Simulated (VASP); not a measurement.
# HfIr3 (Pm-3m) in VASP: notebook

HfIr3 is run at these levels: r2SCAN; tasks: single point.

All numbers are computed with VASP 6.6.1; they aren't measurements. Logs are shortened: lines on timing, memory, paths and dates and some standing lists are left out, and cuts for length are marked.

### 1 The cell of the first run

Symmetry: Pm-3m, No. 221, cubic system. The conventional cell has a = 3.863 Å, b = 3.863 Å, c = 3.863 Å, α = 90.00°, β = 90.00°, γ = 90.00°. Hf (site symmetry m-3m) has 12 Ir at 2.73 Å within 3.6 Å. Ir (site symmetry 4/mmm) has 4 Hf at 2.73 Å and 8 Ir at 2.73 Å within 3.6 Å.

### 2 Single point, r2SCAN

File POSCAR:

```
HfIr3
1.0
    3.8628088800      0.0000000000      0.0000000000
    0.0000000000      3.8628088800      0.0000000000
    0.0000000000      0.0000000000      3.8628088800
Hf Ir
1 3
Direct
    0.0000000000      0.0000000000      0.0000000000
    0.0000000000      0.5000000000      0.5000000000
    0.5000000000      0.0000000000      0.5000000000
    0.5000000000      0.5000000000      0.0000000000
```

File INCAR.step1:

```
PREC     = Accurate       # precision mode
ENCUT    = 520            # plane-wave cutoff, eV
ISMEAR   = -1             # smearing method
SIGMA    = 0.1            # smearing width, eV
LREAL    = F              # projectors in reciprocal space
LASPH    = T              # aspherical terms in the spheres
NELM     = 100            # most SCF steps
NBANDS   = 26             # bands
GGA      = PE             # functional
ALGO     = Normal         # electronic algorithm
EDIFF    = 1E-4           # SCF threshold, eV
LWAVE    = T              # write WAVECAR
LCHARG   = F              # write CHGCAR
```

File INCAR.step2:

```
PREC     = Accurate       # precision mode
ENCUT    = 520            # plane-wave cutoff, eV
EDIFF    = 1E-6           # SCF threshold, eV
ISMEAR   = -1             # smearing method
SIGMA    = 0.1            # smearing width, eV
LREAL    = F              # projectors in reciprocal space
LASPH    = T              # aspherical terms in the spheres
NELM     = 100            # most SCF steps
ALGO     = Normal         # electronic algorithm
ISIF     = 2              # what is computed and relaxed
LWAVE    = F              # write WAVECAR
LCHARG   = T              # write CHGCAR
METAGGA  = R2SCAN         # meta-GGA
LMIXTAU  = T            
LELF     = T              # ELF
LVHAR    = T            
NBANDS   = 26             # bands
ISTART   = 1
```

File KPOINTS:

```
Automatic mesh
0
Gamma
  9 9 9
```

Potentials or basis: VASP PAW PBE potentials, release 64 (Hf_pv, Ir).

Launch:

```
> cat potpaw_PBE.64/Hf_pv/POTCAR potpaw_PBE.64/Ir/POTCAR > POTCAR
> cp INCAR.step1 INCAR
> mpirun -np 1 vasp_std > vasp.out
> cp INCAR.step2 INCAR
> mpirun -np 1 vasp_std > vasp.out
```

OUTCAR:

```text
PREC = Accurate
   ENCUT = 520
   EDIFF = 1E-6
   ISMEAR = -1
   LREAL = F
   LASPH = T
   NELM = 100
   ISIF = 2
   METAGGA = R2SCAN
   ISTART = 1

 ion  position               nearest neighbor table
   1  0.000  0.000  0.000-   2 2.73   3 2.73   4 2.73   2 2.73   3 2.73   2 2.73   4 2.73   2 2.73
                             3 2.73   4 2.73   3 2.73   4 2.73
   2  0.000  0.500  0.500-   1 2.73   3 2.73   4 2.73   1 2.73   4 2.73   1 2.73   3 2.73   1 2.73
                             3 2.73   4 2.73   4 2.73   3 2.73
   3  0.500  0.000  0.500-   1 2.73   2 2.73   4 2.73   1 2.73   4 2.73   2 2.73   4 2.73   4 2.73
                             1 2.73   2 2.73   1 2.73   2 2.73
   4  0.500  0.500  0.000-   1 2.73   2 2.73   3 2.73   2 2.73   3 2.73   1 2.73   3 2.73   3 2.73
                             1 2.73   2 2.73   2 2.73   1 2.73

  LATTYP: Found a simple cubic cell.
 ALAT       =     3.8628088800

  Lattice vectors:

 A1 = (   3.8628088800,   0.0000000000,   0.0000000000)
 A2 = (   0.0000000000,   3.8628088800,   0.0000000000)
 A3 = (   0.0000000000,   0.0000000000,   3.8628088800)

Analysis of symmetry for initial positions (statically):
=====================================================================
 Subroutine PRICEL returns:
 Original cell was already a primitive cell.

 Routine SETGRP: Setting up the symmetry group for a
 simple cubic supercell.

 Subroutine GETGRP returns: Found 48 space group operations
 (whereof 48 operations were pure point group operations)
 out of a pool of 48 trial point group operations.

The static configuration has the point symmetry O_h .

Analysis of symmetry for dynamics (positions and initial velocities):
=====================================================================
 Subroutine PRICEL returns:
 Original cell was already a primitive cell.

 Routine SETGRP: Setting up the symmetry group for a
 simple cubic supercell.

 Subroutine GETGRP returns: Found 48 space group operations
 (whereof 48 operations were pure point group operations)
 out of a pool of 48 trial point group operations.

The dynamic configuration has the point symmetry O_h .

 Subroutine INISYM returns: Found 48 space group operations
 (whereof 48 operations are pure point group operations),
 and found     1 'primitive' translations

----------------------------------------------------------------------------------------

                                     Primitive cell

  volume of cell :      57.6381

  direct lattice vectors                    reciprocal lattice vectors
     3.862808880  0.000000000  0.000000000     0.258878974  0.000000000  0.000000000
     0.000000000  3.862808880  0.000000000     0.000000000  0.258878974  0.000000000
     0.000000000  0.000000000  3.862808880     0.000000000  0.000000000  0.258878974

  length of vectors
     3.862808880  3.862808880  3.862808880     0.258878974  0.258878974  0.258878974

  position of ions in fractional coordinates (direct lattice)
     0.000000000  0.000000000  0.000000000
     0.000000000  0.500000000  0.500000000
     0.500000000  0.000000000  0.500000000
     0.500000000  0.500000000  0.000000000

  ion indices of the primitive-cell ions
   primitive index   ion index
                 1           1
                 2           2
                 3           3
                 4           4

----------------------------------------------------------------------------------------

 KPOINTS: Automatic mesh

Automatic generation of k-mesh.
 Grid dimensions read from file:
 generate k-points for:    9    9    9

 Generating k-lattice:

  Cartesian coordinates                     Fractional coordinates (reciprocal lattice)
     0.028764330  0.000000000  0.000000000     0.111111111  0.000000000  0.000000000
     0.000000000  0.028764330  0.000000000     0.000000000  0.111111111  0.000000000
     0.000000000  0.000000000  0.028764330     0.000000000  0.000000000  0.111111111

  Length of vectors
     0.028764330  0.028764330  0.028764330

  Shift w.r.t. Gamma in fractional coordinates (k-lattice)
     0.000000000  0.000000000  0.000000000

 Subroutine IBZKPT returns following result:
 ===========================================

 Found     35 irreducible k-points:

 Following reciprocal coordinates:
            Coordinates               Weight
  0.000000  0.000000  0.000000      1.000000
  0.111111  0.000000  0.000000      6.000000
  0.222222  0.000000  0.000000      6.000000
  0.333333  0.000000  0.000000      6.000000
  0.444444  0.000000  0.000000      6.000000
  0.111111  0.111111  0.000000     12.000000
[... 16 lines left out ...]
  0.333333  0.333333  0.111111     24.000000
  0.444444  0.333333  0.111111     48.000000
 [... further k-points ...]
   k-points           NKPTS =     35   k-points in BZ     NKDIM =     35   number of bands    NBANDS=     26
   number of dos      NEDOS =    301   number of ions     NIONS =      4
   total plane-waves  NPLWV =  27000
[... 40 lines left out ...]
   METAGGA = R2SCAN    functional components
   LHFCALC =     F    Hartree Fock is set to
   AEXX    =    0.0000 exact exchange contribution
   IVDW    =     0    specifies the selected vdW correction
   LEPSILON=     F    determine dielectric tensor
   LRPA    =     F    only Hartree local field effects (RPA)
 non-spin polarized calculation
  energy-cutoff  :      520.00
  volume of cell :       57.64
 maximum number of plane-waves:      1568
 NGX is ok and might be reduce to    30
   NGX = 15   NGY = 15   NGZ = 15

 number of electron      36.9999998 magnetization

 Free energy of the ion-electron system (eV)
  ---------------------------------------------------
  ext. energy  EPLUGINS =         0.00000000
  ---------------------------------------------------
  free energy    TOTEN  =      -205.63293565 eV

  energy without entropy =     -205.55216626  energy(sigma->0) =     -205.59255096

 E-fermi :   8.9610     XC(G=0): -15.0288

 val. band max:        8.9561533624   @ k =   0.2222   0.0000   0.0000
 cond. band min:       9.0148745606   @ k =   0.4444   0.1111   0.0000
 fundamental gap:      0.0587211982
 Fermi energy:         8.9609925388

 k-point     1 :       0.0000    0.0000    0.0000
  band No.  band energies     occupation
      1     -22.0195      2.00000
      2     -22.0195      2.00000
      3     -22.0195      2.00000
      4      -1.3744      2.00000
      5       1.8306      2.00000
      6       1.8591      2.00000
[... 18 lines left out ...]
     25      16.3684      0.00000
     26      16.3684      0.00000

 k-point     2 :       0.1111    0.0000    0.0000
  band No.  band energies     occupation
      1     -22.0338      2.00000
      2     -22.0221      2.00000
      3     -22.0221      2.00000
      4      -1.1710      2.00000
      5       1.9386      2.00000
      6       1.9908      2.00000
[... 18 lines left out ...]
     25      16.3296      0.00000
     26      16.3904      0.00000

 k-point     3 :       0.2222    0.0000    0.0000
  band No.  band energies     occupation
      1     -22.0698      2.00000
      2     -22.0289      2.00000
      3     -22.0289      2.00000
      4      -0.5837      2.00000
      5       2.1803      2.00000
      6       2.3873      2.00000
[... 18 lines left out ...]
     25      16.2424      0.00000
     26      17.1065      0.00000

 k-point     4 :       0.3333    0.0000    0.0000
  band No.  band energies     occupation
      1     -22.1104      2.00000
      2     -22.0365      2.00000
      3     -22.0365      2.00000
      4       0.3076      2.00000
      5       2.3984      2.00000
      6       2.9143      2.00000
[... 18 lines left out ...]
     25      16.1608      0.00000
     26      18.1895      0.00000
[... 496 lines left out ...]
      1     -22.1191      2.00000
      2     -22.0714      2.00000
      3     -22.0502      2.00000
      4       1.8289      2.00000
      5       2.7478      2.00000
      6       3.7415      2.00000
[... 18 lines left out ...]
     25      14.0593      0.00000
     26      17.4333      0.00000

 k-point    23 :       0.3333    0.3333    0.1111
  band No.  band energies     occupation
      1     -22.1046      2.00000
      2     -22.0810      2.00000
      3     -22.0536      2.00000
      4       1.5780      2.00000
      5       3.3544      2.00000
      6       3.3857      2.00000
[... 18 lines left out ...]
     25      14.3603      0.00000
     26      16.6930      0.00000

 k-point    24 :       0.4444    0.3333    0.1111
  band No.  band energies     occupation
      1     -22.1081      2.00000
      2     -22.0876      2.00000
      3     -22.0571      2.00000
      4       2.2448      2.00000
      5       3.0170      2.00000
      6       3.6813      2.00000
[... 18 lines left out ...]
     25      13.8034      0.00000
     26      16.7606      0.00000

 [... further k-points ...]

------------------------ aborting loop because EDIFF is reached ----------------------------------------

  FORCE on cell =-STRESS in cart. coord.  units (eV):
  Direction    XX          YY          ZZ          XY          YZ          ZX
  --------------------------------------------------------------------------------------
  -------------------------------------------------------------------------------------
  Total        7.7621510      7.7621510      7.7621510     -0.0000000      0.0000000      0.0000000
  in kB      215.7659980    215.7659980    215.7659980     -0.0000000      0.0000000      0.0000000
  external PRESSURE =     215.7659980 kB  Pullay stress =       0.0000000 kB

 VOLUME and BASIS-vectors are now :
 -----------------------------------------------------------------------------
  energy-cutoff  :      520.00
  volume of cell :       57.64
      direct lattice vectors                 reciprocal lattice vectors
     3.862808880  0.000000000  0.000000000     0.258878974  0.000000000  0.000000000
     0.000000000  3.862808880  0.000000000     0.000000000  0.258878974  0.000000000
     0.000000000  0.000000000  3.862808880     0.000000000  0.000000000  0.258878974

 POSITION                                       TOTAL-FORCE (eV/Angst)
 -----------------------------------------------------------------------------------
      0.00000      0.00000      0.00000         0.000000      0.000000      0.000000
      0.00000      1.93140      1.93140         0.000000      0.000000      0.000000
      1.93140      0.00000      1.93140         0.000000      0.000000      0.000000
      1.93140      1.93140      0.00000         0.000000      0.000000      0.000000
 -----------------------------------------------------------------------------------
    total drift:                                0.000000      0.000000     -0.000000

  FREE ENERGIE OF THE ION-ELECTRON SYSTEM (eV)
  ---------------------------------------------------
  free  energy   TOTEN  =      -205.6329356511 eV

  energy  without entropy=     -205.5521662623  energy(sigma->0) =     -205.59255096
```

It took 3.3 min on 1 thread of Intel Xeon 6975P-C, shared host; peak memory 0.2 GiB.

What came out:

* Free energy: -205.6329 eV
* Pressure: 21.6 GPa

Caveat: the PAW data sets were made with another functional, which shifts forces and pressure a little; spin-orbit coupling is left out, which moves the levels of the heavy elements.

### 3 Single point, r2SCAN

This run uses another cell than the first one, of 14.72 Å³/atom, 1.021 times its volume.

File POSCAR:

```
HfIr3
1.0
    3.8900126600      0.0000000000      0.0000000000
    0.0000000000      3.8900126600      0.0000000000
    0.0000000000      0.0000000000      3.8900126600
Hf Ir
1 3
Direct
    0.0000000000      0.0000000000      0.0000000000
    0.0000000000      0.5000000000      0.5000000000
    0.5000000000      0.0000000000      0.5000000000
    0.5000000000      0.5000000000      0.0000000000
```

File INCAR.step1:

```
SYSTEM = HfIr3
  PREC = Accurate
  ENCUT = 520
  ISMEAR = -1
  SIGMA = 0.1
  LREAL = .FALSE.
  LASPH = .TRUE.
  NELM = 60
  NBANDS = 26
  GGA = PE
  ALGO = Normal
  EDIFF = 1E-4
  LWAVE = .TRUE.
  LCHARG = .FALSE.
```

File INCAR.step2:

```
SYSTEM = HfIr3
  PREC = Accurate
  ENCUT = 520
  EDIFF = 1E-6
  ISMEAR = -1
  SIGMA = 0.1
  LREAL = .FALSE.
  LASPH = .TRUE.
  NELM = 60
  ALGO = Normal
  ISIF = 2
  LWAVE = .FALSE.
  LCHARG = .TRUE.
  METAGGA = R2SCAN
  LMIXTAU = .TRUE.
  LELF = .TRUE.
  LVHAR = .TRUE.
  NBANDS = 26
  ISTART = 1
```

File KPOINTS:

```
Automatic mesh
0
G
  9 9 9
  0 0 0
```

Potentials or basis: VASP PAW PBE potentials, release 64 (Hf_pv, Ir).

Launch:

```
> cat potpaw_PBE.64/Hf_pv/POTCAR potpaw_PBE.64/Ir/POTCAR > POTCAR
> cp INCAR.step1 INCAR
> mpirun -np 1 vasp_std > vasp.out
> cp INCAR.step2 INCAR
> mpirun -np 1 vasp_std > vasp.out
```

Run time: 3.5 min. Hardware: 1 thread of Intel Xeon 6975P-C, shared host; peak memory 0.2 GiB.

It converged, with:

```yaml
Free_energy: -205.7668 eV
Pressure: 13.5 GPa
```

Levels at points of the mesh, in eV from the Fermi level:
```tsv
k point	band 16	band 17	band 18	band 19	band 20	band 21	band 22	band 23
(0.00, 0.00, 0.00)	1.48	2.17	2.17	2.17	3.08	3.08	3.08	5.24
```

Caveat: the PAW data sets were made with another functional, which shifts forces and pressure a little; spin-orbit coupling is left out, which moves the levels of the heavy elements.

### 4 Single point, r2SCAN

This run uses another cell than the first one, of 15.02 Å³/atom, 1.043 times its volume.

File POSCAR:

```
HfIr3
1.0
    3.9168411800      0.0000000000      0.0000000000
    0.0000000000      3.9168411800      0.0000000000
    0.0000000000      0.0000000000      3.9168411800
Hf Ir
1 3
Direct
    0.0000000000      0.0000000000      0.0000000000
    0.0000000000      0.5000000000      0.5000000000
    0.5000000000      0.0000000000      0.5000000000
    0.5000000000      0.5000000000      0.0000000000
```

File INCAR.step1:

```
SYSTEM = HfIr3
PREC = Accurate ; ENCUT = 520
ISMEAR = -1 ; SIGMA = 0.1
LREAL = .FALSE. ; LASPH = .TRUE.
NELM = 60 ; NBANDS = 26
GGA = PE ; ALGO = Normal
EDIFF = 1E-4 ; LWAVE = .TRUE.
LCHARG = .FALSE.
```

File INCAR.step2:

```
SYSTEM = HfIr3
PREC = Accurate ; ENCUT = 520
EDIFF = 1E-6 ; ISMEAR = -1
SIGMA = 0.1 ; LREAL = .FALSE.
LASPH = .TRUE. ; NELM = 60
ALGO = Normal ; ISIF = 2
LWAVE = .FALSE. ; LCHARG = .FALSE.
METAGGA = R2SCAN ; LMIXTAU = .TRUE.
NBANDS = 26 ; ISTART = 1
```

File KPOINTS:

```
regular mesh
0
G
  9 9 9
  0 0 0
```

Launch:

```
> cat potpaw_PBE.64/Hf_pv/POTCAR potpaw_PBE.64/Ir/POTCAR > POTCAR
> cp INCAR.step1 INCAR
> mpirun -np 1 vasp_std > vasp.out
> cp INCAR.step2 INCAR
> mpirun -np 1 vasp_std > vasp.out
```

Run time: 2.9 min. Hardware: 1 thread of Intel Xeon 6975P-C, shared host; peak memory 0.2 GiB.

Results (log left out):

| Property | Result |
| --- | --- |
| Free energy | -205.8423 eV |
| Pressure | 6.3 GPa |

Levels at points of the mesh, in eV from the Fermi level:
```
           k point  band 17  band 18  band 19  band 20  band 21  band 22
(0.00, 0.00, 0.00)     2.09     2.09     2.09     3.01     3.01     3.01
```

Caveat: the PAW data sets were made with another functional, which shifts forces and pressure a little; spin-orbit coupling is left out, which moves the levels of the heavy elements.

### 5 Single point, r2SCAN

This run uses another cell than the first one, of 15.33 Å³/atom, 1.064 times its volume.

File POSCAR:

```
HfIr3
1.0
    3.9433071276      0.0000000000      0.0000000000
    0.0000000000      3.9433071276      0.0000000000
    0.0000000000      0.0000000000      3.9433071276
Hf Ir
1 3
Direct
    0.0000000000      0.0000000000      0.0000000000
    0.0000000000      0.5000000000      0.5000000000
    0.5000000000      0.0000000000      0.5000000000
    0.5000000000      0.5000000000      0.0000000000
```

File INCAR.step1:

```
  PREC = Accurate
  ENCUT = 520
  ISMEAR = -1
  SIGMA = 0.1
  LREAL = False
  LASPH = True
  NELM = 100
  NBANDS = 26
  GGA = PE
  ALGO = Normal
  EDIFF = 1E-4
  LWAVE = True
  LCHARG = False
```

File INCAR.step2:

```
  PREC = Accurate
  ENCUT = 520
  EDIFF = 1E-7
  ISMEAR = -1
  SIGMA = 0.1
  LREAL = False
  LASPH = True
  NELM = 100
  ALGO = Normal
  ISIF = 2
  LWAVE = False
  LCHARG = False
  METAGGA = R2SCAN
  LMIXTAU = True
  NBANDS = 26
  ISTART = 1
```

File KPOINTS:

```
Automatic mesh
0
Gamma
  8 8 8
```

Launch:

```
> cat potpaw_PBE.64/Hf_pv/POTCAR potpaw_PBE.64/Ir/POTCAR > POTCAR
> cp INCAR.step1 INCAR
> mpirun -np 1 vasp_std > vasp.out
> cp INCAR.step2 INCAR
> mpirun -np 1 vasp_std > vasp.out
```

It took 3.5 min on 1 thread of Intel Xeon 6975P-C, shared host; peak memory 0.2 GiB.

It converged, with:

```
Free energy : -205.8601 eV
Pressure    : 0.0 GPa
```

Levels at points of the mesh, in eV from the Fermi level:
```
           k point  band 17  band 18  band 19  band 20  band 21  band 22
(0.00, 0.00, 0.00)     2.01     2.01     2.01     2.94     2.94     2.94
(0.50, 0.00, 0.00)    -1.14    -1.14     0.30     2.02     2.15     2.15
(0.50, 0.50, 0.00)    -1.70    -1.63    -0.85    -0.60     3.09     3.09
(0.50, 0.50, 0.50)     0.74     0.74     0.74     1.45     1.45     1.45
```

Caveat: the PAW data sets were made with another functional, which shifts forces and pressure a little; spin-orbit coupling is left out, which moves the levels of the heavy elements.

### 6 Overview

| cell | k mesh | gap on the mesh (eV) | pressure (GPa) |
| --- | --- | --- | --- |
| a = 3.863 Å, 4 atoms | 9 × 9 × 9 | none | 21.6 |
| a = 3.890 Å, 4 atoms | 9 × 9 × 9 | none | 13.5 |
| a = 3.917 Å, 4 atoms | 9 × 9 × 9 | none | 6.3 |
| a = 3.943 Å, 4 atoms | 8 × 8 × 8 | none | 0.0 |

Alike in all rows: task single point; level r2SCAN; potentials or basis VASP PAW PBE potentials, release 64 (Hf_pv, Ir); no spin polarisation; cutoff (eV) 520; smearing fermi-dirac 0.1 eV.

Caveats: the PAW data sets were made with another functional, which shifts forces and pressure a little; spin-orbit coupling is left out, which moves the levels of the heavy elements.

Total energies depend on the potentials used, so only differences within one code and one set of settings carry meaning.
